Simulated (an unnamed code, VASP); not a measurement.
# MoS2 in two plane-wave programs

Aim: how closely do two programs agree when they are given the same cell, functional and k mesh? The cell is taken from a series of runs on this material, whose earlier steps may have relaxed, scaled, displaced or heated it; both programs get it as it stands.

Program: the unnamed code. Level of theory: plane waves, with VASP 6.6.1 beside it; PBE. Results are calculated unless marked as measured.

### 1. Starting point

It takes space group P6_3/mmc (No. 194, hexagonal). The conventional cell has a = 3.185 Å, b = 3.185 Å, c = 14.785 Å, α = 90.00°, β = 90.00°, γ = 120.00°. Nearest to Mo lie 6 S at 2.41 Å. S has 3 Mo at 2.41 Å nearest. Farther neighbours and most contacts between anions are not listed.

### 2. VASP: zone-centre phonons, PBE

Second derivatives magnify differences that forces hide, and they need a tight electronic threshold.

Lines of VASP's logs that name or quote its potential files are left out.

INCAR

```
SYSTEM = MoS2
PREC = Accurate
ENCUT = 500
EDIFF = 1E-08
NELM = 120
ISMEAR = 0
SIGMA = 0.01
LREAL = .FALSE.
ALGO = Normal
GGA = PE
NBANDS = 32
LASPH = .TRUE.
LORBIT = 11
LWAVE = .FALSE.
LCHARG = .FALSE.
ISIF = 2
IBRION = 8
LEPSILON = .TRUE.
GGA_COMPAT = .FALSE.
EFERMI = MIDGAP
KPAR = 2
```

POSCAR

```
MoS2
1.0
    3.1851571084      0.0000000000      0.0000000000
   -1.5925785542      2.7584269710      0.0000000000
    0.0000000000      0.0000000000     14.7847909674
Mo S
2 4
Direct
    0.3333333334      0.6666666668      0.2500000000
    0.6666666668      0.3333333334      0.7500000000
    0.3333333334      0.6666666668      0.6443108359
    0.6666666668      0.3333333334      0.1443108359
    0.3333333334      0.6666666668      0.8556891641
    0.6666666668      0.3333333334      0.3556891641
```

KPOINTS

```
Automatic mesh
0
Gamma
12 12 3
0 0 0
```

The projector-augmented-wave data sets are Mo_sv and S (PBE family, release 64).

Command:

```console
$ mpirun -np 2 vasp_std
```

Numbers of over 12 decimals in the logs are rounded to 6 here.

The program printed:

```text
[banner, memory and clock lines left out]
running    2 mpi-ranks, on    1 nodes
 distrk:  each k-point on    1 cores,    2 groups
 distr:  one band on    1 cores,    1 groups

 POSCAR found type information on POSCAR MoS
 POSCAR found :  2 types and       6 ions
 LDA part: xc-table for (Slater+PW92), standard interpolation
 POSCAR, INCAR and KPOINTS ok, starting setup
 FFT: planning ... GRIDC
 FFT: planning ... GRID_SOFT
 FFT: planning ... GRID
 WAVECAR not read
 entering main loop
       N       E                     dE             d eps       ncg     rms          rms(c)
DAV:   1     0.434292073787E+03    0.43429E+03   -0.28683E+04  2776   0.146E+03
DAV:   2    -0.227775621428E+02   -0.45707E+03   -0.44600E+03  3040   0.370E+02
DAV:   3    -0.461986891391E+02   -0.23421E+02   -0.23224E+02  3136   0.754E+01
DAV:   4    -0.467447373204E+02   -0.54605E+00   -0.54402E+00  3072   0.115E+01
DAV:   5    -0.467613061485E+02   -0.16569E-01   -0.16559E-01  3080   0.193E+00    0.332E+01
DAV:   6    -0.445339054882E+02    0.22274E+01   -0.21415E+01  2664   0.249E+01    0.129E+01
DAV:   7    -0.440593058475E+02    0.47460E+00   -0.90536E+00  2752   0.159E+01    0.800E+00
DAV:   8    -0.437146401911E+02    0.34467E+00   -0.14016E+00  3032   0.676E+00    0.263E+00
DAV:   9    -0.437237482696E+02   -0.91081E-02   -0.14287E-01  3248   0.181E+00    0.129E+00
DAV:  10    -0.437151550121E+02    0.85933E-02   -0.59351E-02  2952   0.140E+00    0.332E-01
DAV:  11    -0.437150932176E+02    0.61794E-04   -0.23286E-03  3072   0.287E-01    0.173E-01
DAV:  12    -0.437149685536E+02    0.12466E-03   -0.99224E-04  2864   0.162E-01    0.416E-02
DAV:  13    -0.437149972126E+02   -0.28659E-04   -0.20054E-04  2976   0.703E-02    0.273E-02
DAV:  14    -0.437150028113E+02   -0.55987E-05   -0.22486E-05  2984   0.289E-02    0.515E-03
DAV:  15    -0.437150042468E+02   -0.14355E-05   -0.47839E-06  3376   0.102E-02    0.684E-03
DAV:  16    -0.437150040073E+02    0.23941E-06   -0.19958E-06  3104   0.760E-03    0.218E-03
DAV:  17    -0.437150041455E+02   -0.13816E-06   -0.13456E-07  2688   0.211E-03    0.264E-04
DAV:  18    -0.437150041349E+02    0.10647E-07   -0.26306E-09  2000   0.336E-04    0.115E-04
DAV:  19    -0.437150041406E+02   -0.57044E-08   -0.11023E-09  1784   0.221E-04
   1 F= -.43715004E+02 E0= -.43715004E+02  d E =0.000000E+00
 Linear response reoptimize wavefunctions to high precision
DAV:   1    -0.437150041416E+02   -0.10605E-08   -0.27876E-10  1760   0.851E-05
DAV:   2    -0.437150041416E+02    0.12733E-10   -0.66785E-11  1624   0.358E-05
 Linear response G [H, r] |phi>, progress :
  Direction:   1
       N       E                     dE             d eps       ncg     rms
RMM:   1    -0.252801362402E+03   -0.25280E+03    0.37474E+02  4196   0.217E+02
RMM:   2    -0.233333048876E+03    0.19468E+02   -0.15897E+02  3906   0.544E+01
RMM:   3    -0.235529409628E+03   -0.21964E+01   -0.10122E+01  4522   0.135E+01
RMM:   4    -0.235660915678E+03   -0.13151E+00   -0.80777E-01  4743   0.315E+00
RMM:   5    -0.235669064934E+03   -0.81493E-02   -0.85720E-02  4861   0.101E+00
RMM:   6    -0.235670374467E+03   -0.13095E-02   -0.11948E-02  5012   0.352E-01
RMM:   7    -0.235670562524E+03   -0.18806E-03   -0.80999E-03  5205   0.805E-02
RMM:   8    -0.235670525505E+03    0.37019E-04   -0.77133E-04  5046   0.273E-02
RMM:   9    -0.235670517822E+03    0.76828E-05   -0.28988E-04  5294   0.120E-02
RMM:  10    -0.235670522321E+03   -0.44985E-05   -0.80103E-04  5164   0.737E-03
RMM:  11    -0.235670522576E+03   -0.25524E-06   -0.30521E-04  5136   0.593E-03
RMM:  12    -0.235670523003E+03   -0.42638E-06   -0.23925E-04  5001   0.540E-03
RMM:  13    -0.235670523155E+03   -0.15237E-06   -0.22986E-06  4564   0.523E-03
RMM:  14    -0.235670522612E+03    0.54293E-06   -0.61593E-04  4125   0.517E-03
RMM:  15    -0.235670523103E+03   -0.49107E-06    0.27810E-04  3926   0.514E-03
 Linear response G [H, r] |phi>, progress :
  Direction:   2
       N       E                     dE             d eps       ncg     rms
RMM:   1    -0.257073917438E+03   -0.25707E+03    0.29076E+02  4282   0.219E+02
RMM:   2    -0.242847028677E+03    0.14227E+02   -0.16058E+02  4014   0.546E+01
RMM:   3    -0.245395552455E+03   -0.25485E+01   -0.10448E+01  4431   0.136E+01
RMM:   4    -0.245525920362E+03   -0.13037E+00   -0.91746E-01  4758   0.322E+00
RMM:   5    -0.245531920859E+03   -0.60005E-02   -0.96546E-02  5054   0.104E+00
RMM:   6    -0.245532660422E+03   -0.73956E-03   -0.11662E-02  5031   0.350E-01
RMM:   7    -0.245532705111E+03   -0.44689E-04   -0.10327E-03  5320   0.812E-02
RMM:   8    -0.245532717805E+03   -0.12694E-04   -0.11688E-03  5133   0.254E-02
RMM:   9    -0.245532721089E+03   -0.32840E-05   -0.14318E-05  5338   0.114E-02
RMM:  10    -0.245532724919E+03   -0.38295E-05   -0.41575E-04  5180   0.710E-03
RMM:  11    -0.245532725208E+03   -0.28870E-06    0.13248E-04  5141   0.569E-03
RMM:  12    -0.245532721697E+03    0.35102E-05   -0.10392E-04  4941   0.523E-03
[...]
RMM:   6    -0.567118715558E+00   -0.72915E-04   -0.13917E-04 19541   0.179E-02    0.176E-03
RMM:   7    -0.567149049636E+00   -0.30334E-04   -0.42461E-05 20746   0.764E-03    0.823E-04
RMM:   8    -0.567151616894E+00   -0.25673E-05   -0.14049E-05 21428   0.354E-03    0.372E-04
RMM:   9    -0.567154673539E+00   -0.30566E-05   -0.10462E-07 20998   0.189E-03    0.172E-04
[...]
RMM:   3    -0.740817818969E+00    0.88359E-03   -0.10215E-02  5538   0.485E-01    0.121E-01
RMM:   4    -0.739388742054E+00    0.14291E-02   -0.10058E-03  6030   0.154E-01    0.672E-02
RMM:   5    -0.739030925498E+00    0.35782E-03   -0.14343E-04  6853   0.512E-02    0.355E-02
RMM:   6    -0.739003498622E+00    0.27427E-04   -0.89160E-05  6155   0.252E-02    0.729E-03
RMM:   7    -0.739047819817E+00   -0.44321E-04   -0.50848E-06  5985   0.813E-03    0.248E-03
RMM:   8    -0.739065538958E+00   -0.17719E-04    0.91243E-07  6589   0.391E-03    0.108E-03
RMM:   9    -0.739071237735E+00   -0.56988E-05   -0.15900E-06  6524   0.220E-03    0.427E-04
RMM:  10    -0.739068035338E+00    0.32024E-05    0.31434E-07  6105   0.102E-03    0.171E-04
RMM:  11    -0.739067278438E+00    0.75690E-06   -0.59773E-07  6638   0.552E-04    0.684E-05
RMM:  12    -0.739067381360E+00   -0.10292E-06    0.12295E-07  6904   0.340E-04    0.313E-05
RMM:  13    -0.739067382877E+00   -0.15169E-08   -0.23925E-07  6495   0.206E-04    0.124E-05
RMM:  14    -0.739067474319E+00   -0.91442E-07    0.22942E-08  6590   0.151E-04    0.978E-06
RMM:  15    -0.739067604177E+00   -0.12986E-06   -0.13988E-07  6534   0.125E-04    0.551E-06
RMM:  16    -0.739067674201E+00   -0.70024E-07    0.58948E-08  6944   0.108E-04    0.390E-06
RMM:  17    -0.739067736692E+00   -0.62490E-07   -0.33638E-08  6644   0.994E-05    0.314E-06
RMM:  18    -0.739067732779E+00    0.39130E-08   -0.13433E-08  7050   0.923E-05    0.147E-06
 first order change of Fermi-energy   0.21507E-04
 force on displaced ion       1 direction 3 :  -0.000   0.000 -29.549
 Born effective charge ion    1 direction 3 :   0.000   0.000  -0.233
 Linear response progress:
  Degree of freedom:   3/  4
       N       E                     dE             d eps       ncg     rms          rms(c)
RMM:   1    -0.107299872315E+00   -0.10730E+00   -0.12756E-01 33098   0.148E+00
RMM:   2    -0.925237382006E-01    0.14776E-01   -0.13909E-02 22166   0.480E-01    0.119E-01
RMM:   3    -0.929983360098E-01   -0.47460E-03   -0.79925E-04 24123   0.112E-01    0.686E-02
RMM:   4    -0.933984393856E-01   -0.40010E-03   -0.14086E-04 24436   0.507E-02    0.120E-02
RMM:   5    -0.933876711402E-01    0.10768E-04   -0.47002E-06 26750   0.121E-02    0.659E-03
RMM:   6    -0.933606849222E-01    0.26986E-04    0.39550E-06 24833   0.496E-03    0.149E-03
RMM:   7    -0.933764018819E-01   -0.15717E-04   -0.88348E-08 25738   0.185E-03    0.677E-04
RMM:   8    -0.933797498095E-01   -0.33479E-05    0.63077E-07 27465   0.642E-04    0.283E-04
RMM:   9    -0.933802380413E-01   -0.48823E-06    0.14265E-07 26672   0.227E-04    0.118E-04
RMM:  10    -0.933800193879E-01    0.21865E-06   -0.30696E-07 26693   0.135E-04    0.372E-05
RMM:  11    -0.933800795089E-01   -0.60121E-07   -0.70979E-07 27722   0.901E-05    0.812E-06
RMM:  12    -0.933801164092E-01   -0.36900E-07   -0.63127E-07 28823   0.630E-05    0.507E-06
RMM:  13    -0.933801478578E-01   -0.31449E-07   -0.61803E-07 26428   0.566E-05    0.159E-06
RMM:  14    -0.933801465340E-01    0.13238E-08   -0.59782E-07 24577   0.540E-05    0.633E-07
[...]
RMM:  23    -0.933801466067E-01   -0.89459E-10   -0.58162E-07 13333   0.529E-05    0.193E-07
RMM:  24    -0.933801466785E-01   -0.71740E-10   -0.59027E-07 13218   0.528E-05    0.142E-07
RMM:  25    -0.933801465834E-01    0.95020E-10   -0.57881E-07 13095   0.528E-05    0.184E-07
RMM:  26    -0.933801466141E-01   -0.30692E-10   -0.58108E-07 13015   0.528E-05    0.136E-07
RMM:  27    -0.933801466226E-01   -0.84347E-11   -0.57823E-07 12918   0.528E-05    0.170E-07
RMM:  28    -0.933801465755E-01    0.47110E-10   -0.57833E-07 12798   0.528E-05    0.146E-07
RMM:  29    -0.933801466248E-01   -0.49310E-10   -0.57478E-07 12655   0.528E-05    0.171E-07
RMM:  30    -0.933801465451E-01    0.79631E-10   -0.57628E-07 12522   0.528E-05    0.154E-07
 first order change of Fermi-energy   0.15412E-03
 force on displaced ion       3 direction 1 :  -9.399  -0.000  -0.000
 Born effective charge ion    3 direction 1 :   0.485  -0.000  -0.000
 Linear response progress:
  Degree of freedom:   4/  4
       N       E                     dE             d eps       ncg     rms          rms(c)
RMM:   1    -0.171741615051E+00   -0.17174E+00   -0.14987E-01  7926   0.159E+00
RMM:   2    -0.150199672821E+00    0.21542E-01   -0.16945E-02  4955   0.526E-01    0.340E-01
RMM:   3    -0.150322821827E+00   -0.12315E-03   -0.14733E-03  5085   0.148E-01    0.233E-01
RMM:   4    -0.150527734557E+00   -0.20491E-03   -0.34061E-04  5057   0.787E-02    0.395E-02
RMM:   5    -0.150560741930E+00   -0.33007E-04   -0.84398E-05  4940   0.472E-02    0.188E-02
RMM:   6    -0.150573604371E+00   -0.12862E-04   -0.15604E-05  5507   0.158E-02    0.634E-03
RMM:   7    -0.150573841140E+00   -0.23677E-06    0.56810E-06  5940   0.482E-03    0.291E-03
RMM:   8    -0.150576228971E+00   -0.23878E-05    0.65907E-06  5956   0.157E-03    0.791E-04
RMM:   9    -0.150579127232E+00   -0.28983E-05   -0.37223E-06  5525   0.747E-04    0.441E-04
RMM:  10    -0.150580734684E+00   -0.16075E-05   -0.33316E-06  5660   0.416E-04    0.170E-04
RMM:  11    -0.150581113338E+00   -0.37865E-06   -0.44291E-06  5905   0.254E-04    0.161E-04
RMM:  12    -0.150581560598E+00   -0.44726E-06   -0.45938E-06  5552   0.246E-04    0.765E-05
RMM:  13    -0.150581744155E+00   -0.18356E-06   -0.49285E-06  5897   0.123E-04    0.276E-05
RMM:  14    -0.150581862941E+00   -0.11879E-06   -0.47385E-06  5807   0.823E-05    0.137E-05
[...]
RMM:  25    -0.150581851405E+00    0.16466E-10   -0.44848E-06  3303   0.511E-05    0.313E-07
RMM:  26    -0.150581854660E+00   -0.32551E-08   -0.46239E-06  3281   0.511E-05    0.505E-07
RMM:  27    -0.150581852133E+00    0.25273E-08   -0.45640E-06  3267   0.512E-05    0.351E-07
RMM:  28    -0.150581855417E+00   -0.32842E-08   -0.46297E-06  3250   0.511E-05    0.622E-07
RMM:  29    -0.150581852154E+00    0.32626E-08   -0.45553E-06  3240   0.511E-05    0.441E-07
RMM:  30    -0.150581855797E+00   -0.36423E-08   -0.46695E-06  3194   0.511E-05    0.550E-07
RMM:  31    -0.150581851674E+00    0.41229E-08   -0.45942E-06  3160   0.512E-05    0.597E-07
RMM:  32    -0.150581854055E+00   -0.23808E-08   -0.45163E-06  3144   0.511E-05    0.523E-07
 first order change of Fermi-energy  -0.39313E+00
 force on displaced ion       3 direction 3 :   0.000  -0.000 -16.765
 Born effective charge ion    3 direction 3 :   0.000   0.000   0.117
 Born effective charges drift removed
 Linear response finished
```

(Continued in part 2 of 3.)

[Lines on the potential files, build, host, timing and source positions are cut from VASP's logs without a mark.]

[Logs are printed without paths, hosts, clocks, repeated set-up lines and the standing remarks that a program may print on its own settings, such as how far it seeks lower states.]

[Hosts, paths, dates, database ids (printed as entryN), source tags and the programs' standing remarks are cut or masked in the printed files.]

[VASP runs that did not converge can be left out without a line of their own.]
